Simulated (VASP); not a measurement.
# OsRu (P-6m2) in VASP: further runs, part 2 of 2

VASP 6.6.1. Earlier steps stand in the parts before.

### Step 5. Relaxation of cell and atoms, PBEsol, target pressure 1 GPa, at which the enthalpy is minimised

This run uses another cell than the first one, of 13.48 Å³/atom.

Input file INCAR:

```
SYSTEM = OsRu
ALGO     = Normal         ! electronic algorithm
EDIFF    = 1E-6           ! SCF threshold, eV
EDIFFG   = -0.008         ! ionic threshold
ENCUT    = 600            ! plane-wave cutoff, eV
GGA      = PS             ! functional
IBRION   = 2              ! ionic algorithm
ISIF     = 3              ! what is computed and relaxed
ISMEAR   = 0              ! smearing method
LASPH    = .True.         ! aspherical terms in the spheres
LCHARG   = .False.        ! write CHGCAR
LREAL    = .False.        ! projectors in reciprocal space
LWAVE    = .False.        ! write WAVECAR
NELM     = 100            ! most SCF steps
NSW      = 70             ! ionic steps
PREC     = Accurate       ! precision mode
PSTRESS  = 10.0         
SIGMA    = 0.1            ! smearing width, eV
```

Input file KPOINTS:

```
k-points
0
Gamma
  18 18 10
  0 0 0
```

Input file POSCAR:

```
OsRu
1.0
    2.6992240661      0.0000000000      0.0000000000
   -1.3496120330      2.3375966117      0.0000000000
    0.0000000000      0.0000000000      4.2723184222
Ru Os
1 1
Direct
    0.3333333333      0.6666666667      0.0000000000
    0.6666666667      0.3333333333      0.5000000000
```

Potentials or basis: VASP PAW PBE potentials, release 64 (Ru_pv, Os).

Started as:

```console
$ cat potpaw_PBE.64/Ru_pv/POTCAR potpaw_PBE.64/Os/POTCAR > POTCAR
$ mpirun -np 1 vasp_std > vasp.out
```

OUTCAR:

```text
SYSTEM = OsRu
   EDIFF = 1E-6
   EDIFFG = -0.008
   ENCUT = 600
   GGA = PS
   IBRION = 2
   ISIF = 3
   ISMEAR = 0
   LASPH = .True.
   LREAL = .False.
   NELM = 100
   NSW = 70
   PREC = Accurate
   PSTRESS = 10.0

 ion  position               nearest neighbor table
   1  0.333  0.667  0.000-   2 2.64   2 2.64   2 2.64   2 2.64   2 2.64   2 2.64
   2  0.667  0.333  0.500-   1 2.64   1 2.64   1 2.64   1 2.64   1 2.64   1 2.64

  LATTYP: Found a hexagonal cell.
 ALAT       =     2.6992240661
 C/A-ratio  =     1.5827950246

  Lattice vectors:

 A1 = (   2.6992240661,   0.0000000000,   0.0000000000)
 A2 = (  -1.3496120330,   2.3375966117,   0.0000000000)
 A3 = (   0.0000000000,   0.0000000000,   4.2723184222)

Analysis of symmetry for initial positions (statically):
=====================================================================
 Subroutine PRICEL returns:
 Original cell was already a primitive cell.

 Routine SETGRP: Setting up the symmetry group for a
 hexagonal supercell.

 Subroutine GETGRP returns: Found 12 space group operations
 (whereof 12 operations were pure point group operations)
 out of a pool of 24 trial point group operations.

The static configuration has the point symmetry D_3h.

Analysis of symmetry for dynamics (positions and initial velocities):
=====================================================================
[... 170 lines left out ...]
  external PRESSURE =      33.2461030 kB  Pullay stress =      10.0000000 kB
[... 101 lines left out ...]
--------------------------------------- Ionic step        4  -------------------------------------------

 number of electron      22.0000001 magnetization

 Free energy of the ion-electron system (eV)
  ---------------------------------------------------
  ext. energy  EPLUGINS =         0.00000000
  ---------------------------------------------------
  free energy    TOTEN  =       -22.43005507 eV

  energy without entropy =      -22.42078511  energy(sigma->0) =      -22.42542009

 E-fermi :  11.1902     XC(G=0): -14.3041

 val. band max:       11.1890172442   @ k =   0.2778   0.1667   0.2000
 cond. band min:      11.1956333282   @ k =   0.3333   0.0556   0.3000
 fundamental gap:      0.0066160840
 Fermi energy:        11.1901807924

 k-point     1 :       0.0000    0.0000    0.0000
  band No.  band energies     occupation
      1     -31.9671      2.00000
      2     -31.4777      2.00000
      3     -31.4777      2.00000
      4       1.2931      2.00000
      5       4.2552      2.00000
      6       8.3044      2.00000
      7       8.3044      2.00000
      8       8.5229      2.00000
      9       9.1007      2.00000
     10       9.1007      2.00000
     11       9.7012      2.00000
     12       9.7012      2.00000
     13      11.8135      0.00000
     14      12.7127      0.00000
[... 401 lines left out ...]
      2     -31.8770      2.00000
      3     -31.7043      2.00000
      4       4.5750      2.00000
      5       5.1719      2.00000
      6       5.3755      2.00000
      7       7.8115      2.00000
      8       8.1681      2.00000
      9       8.7846      2.00000
     10       9.4353      2.00000
     11      12.4711      0.00000
     12      13.0366      0.00000
     13      13.3716      0.00000
     14      15.1851      0.00000
     15      18.5081      0.00000

 [... further k-points ...]
[... 5 lines left out ...]
  --------------------------------------------------------------------------------------
  -------------------------------------------------------------------------------------
  Total        0.1746483      0.1746483      0.1845949      0.0000000     -0.0000000     -0.0000000
  in kB       10.2980830     10.2980830     10.8845796      0.0000000     -0.0000000     -0.0000000
  external PRESSURE =       0.4935818 kB  Pullay stress =      10.0000000 kB
[... 21 lines left out ...]
  energy  without entropy=      -22.4207851114  energy(sigma->0) =      -22.42542009

  enthalpy is  TOTEN    =       -22.2604620506 eV   P V=        0.1695930164

 reached required accuracy - stopping structural energy minimisation
```

OSZICAR:

```text
N       E                     dE             d eps       ncg     rms          rms(c)
DAV:   1     0.199174362259E+03    0.19917E+03   -0.14298E+04  6660   0.172E+03
DAV:   2    -0.181747065186E+02   -0.21735E+03   -0.21224E+03  7402   0.482E+02
DAV:   3    -0.239296214326E+02   -0.57549E+01   -0.56080E+01  7704   0.748E+01
[... 33 lines left out ...]
       N       E                     dE             d eps       ncg     rms          rms(c)
DAV:   1    -0.224300908080E+02    0.21939E-04   -0.69542E-04  6674   0.321E-01    0.575E-02
DAV:   2    -0.224301122786E+02   -0.21471E-04   -0.75289E-04  7731   0.246E-01    0.593E-02
DAV:   3    -0.224300552286E+02    0.57050E-04   -0.35720E-04  8141   0.155E-01    0.107E-02
DAV:   4    -0.224300546333E+02    0.59533E-06   -0.12238E-05  6716   0.334E-02    0.443E-03
DAV:   5    -0.224300550670E+02   -0.43366E-06   -0.44039E-07  3435   0.570E-03
   4 F= -.22260462E+02 E0= -.22255827E+02  d E =-.224251E-02
```

CONTCAR:

```text
OsRu
   1.00000000000000
     2.7060681849407033    0.0000000000001924    0.0000000000000000
    -1.3530340924200583    2.3435237924820220    0.0000000000000000
     0.0000000000000000   -0.0000000000000000    4.2846015901336791
  Ru              Os
     1     1
Direct
     0.3333333332999970    0.6666666667000030    0.0000000000000000
     0.6666666667000030    0.3333333332999970    0.5000000000000000

  0.00000000E+00  0.00000000E+00  0.00000000E+00
  0.00000000E+00  0.00000000E+00  0.00000000E+00
```

It took 2.2 min on 1 thread of AMD EPYC 9R45 (Zen 5), shared host; peak memory 0.24 GiB.

Results:

```yaml
Free_energy: -22.4301 eV
Relaxed_volume: 13.59 Å³/atom
Relaxed_cell: a = 2.706 Å, b = 2.706 Å, c = 4.285 Å, α = 90.00°, β = 90.00°, γ = 120.00°
Space_group_after_relaxing_to_0.1_Å: P-6m2 (No. 187)
Energy_change_on_relaxing_the_run_minimises_the_enthalpy: -1.8 meV/atom
Ionic_steps: 4
Pressure_after_relaxing: 1.0 GPa
Band_gap_on_the_k_mesh: zero (bands 11 and 12 overlap by 3.30 eV)
```

The path:
| step | energy change (eV) | largest force (eV/Å) | pressure (GPa) | volume (Å³) |
| --- | --- | --- | --- | --- |
| 1 | 0.0000 | 0.0000 | 4.32 | 26.96 |
| 2 | 0.0252 | 0.0000 | -11.11 | 28.06 |
| 3 | -0.0036 | 0.0000 | 0.86 | 27.18 |
| 4 | -0.0036 | 0.0000 | 1.05 | 27.17 |

Final structure:
```yaml
crystal:
  lattice:
    - [2.70607, 0.00000, 0.00000]
    - [-1.35303, 2.34352, 0.00000]
    - [0.00000, 0.00000, 4.28460]
  atoms:
    - { symbol: Ru, position: [0.33333, 0.66667, 0.00000] }
    - { symbol: Os, position: [0.66667, 0.33333, 0.50000] }
```

Caveat: the cell is relaxed towards a set pressure, so the run minimises the enthalpy, not the energy; the PAW data sets were made with another functional, which shifts forces and pressure a little; spin-orbit coupling is left out, which moves the levels of the heavy elements.

### Step 6. Single point, PBEsol

This run uses another cell than the first one, of 13.85 Å³/atom.

Input file INCAR:

```
ALGO = Normal
EDIFF = 1E-6
ENCUT = 520
GGA = PS
ISIF = 2
ISMEAR = 0
LASPH = True
LCHARG = False
LREAL = False
LWAVE = False
NBANDS = 18
NELM = 100
PREC = Accurate
SIGMA = 0.1
```

Input file KPOINTS:

```
k-points
0
Gamma
  9 9 4
```

Input file POSCAR:

```
OsRu
1.0
    2.7270104592      0.0000000000      0.0000000000
   -1.3635052296      2.3616603341      0.0000000000
    0.0000000000      0.0000000000      4.3003200600
Ru Os
1 1
Direct
    0.3333333300      0.6666666700      0.0000000000
    0.6666666700      0.3333333300      0.5000000000
```

Potentials or basis: VASP PAW PBE potentials, release 64 (Ru_pv, Os).

Started as:

```console
$ cat potpaw_PBE.64/Ru_pv/POTCAR potpaw_PBE.64/Os/POTCAR > POTCAR
$ mpirun -np 1 vasp_std > vasp.out
```

It took 7.7 s on 1 thread of AMD EPYC 9R45 (Zen 5), shared host; peak memory 0.12 GiB.

The run converged. Its results:

* Free energy: -22.4263 eV
* Pressure: -6.3 GPa
* Band gap on the k mesh: zero (bands 11 and 12 overlap by 3.13 eV)

Stress tensor (GPa, compression positive):
```
-5.86  0.00  0.00
 0.00 -5.86  0.00
 0.00  0.00 -7.19
```

Levels at points of the mesh, in eV from the Fermi level:
| k point | band 8 | band 9 | band 10 | band 11 | band 12 | band 13 | band 14 | band 15 |
| --- | --- | --- | --- | --- | --- | --- | --- | --- |
| (0.00, 0.00, 0.00) | -2.71 | -2.17 | -2.17 | -1.64 | -1.64 | 0.50 | 1.31 | 1.31 |
| (0.00, 0.00, 0.50) | -3.26 | -3.21 | -3.01 | -3.01 | 0.32 | 0.32 | 0.83 | 0.83 |

Caveat: the k points lie up to 0.37 Å⁻¹ apart, too coarse for converged energies and pressures of a metal; the PAW data sets were made with another functional, which shifts forces and pressure a little; spin-orbit coupling is left out, which moves the levels of the heavy elements.

### Step 7. Overview

| task | cell | k mesh | cutoff (eV) | gap on the mesh (eV) | pressure (GPa) |
| --- | --- | --- | --- | --- | --- |
| single point | a = 2.708, b = 2.708, c = 4.286 Å, angles 90.0, 90.0, 120.0°, 2 atoms | 18 × 18 × 10 | 520 | none | 0.4 |
| relaxation of cell and atoms | relaxed from a = 2.727, b = 2.727, c = 4.300 Å, angles 90.0, 90.0, 120.0°, 2 atoms | 18 × 18 × 10 | 600 | none | 0.0 |
| single point | a = 2.706, b = 2.706, c = 4.283 Å, angles 90.0, 90.0, 120.0°, 2 atoms | 18 × 18 × 10 | 520 | none | 1.3 |
| relaxation of cell and atoms | relaxed to 1 GPa from a = 2.699, b = 2.699, c = 4.272 Å, angles 90.0, 90.0, 120.0°, 2 atoms | 18 × 18 × 10 | 600 | none | 1.0 |
| single point | a = 2.727, b = 2.727, c = 4.300 Å, angles 90.0, 90.0, 120.0°, 2 atoms | 9 × 9 × 4 | 520 | none | -6.3 |

Alike in all rows: level PBEsol; potentials or basis VASP PAW PBE potentials, release 64 (Ru_pv, Os); no spin polarisation; smearing gaussian 0.1 eV.

Caveats: some runs use coarse meshes; the PAW data sets were made with another functional, which shifts forces and pressure a little; spin-orbit coupling is left out, which moves the levels of the heavy elements; the cell is relaxed towards a set pressure, so the run minimises the enthalpy, not the energy (at least some runs).

Total energies depend on the potentials used, so only differences within one code and one set of settings carry meaning.
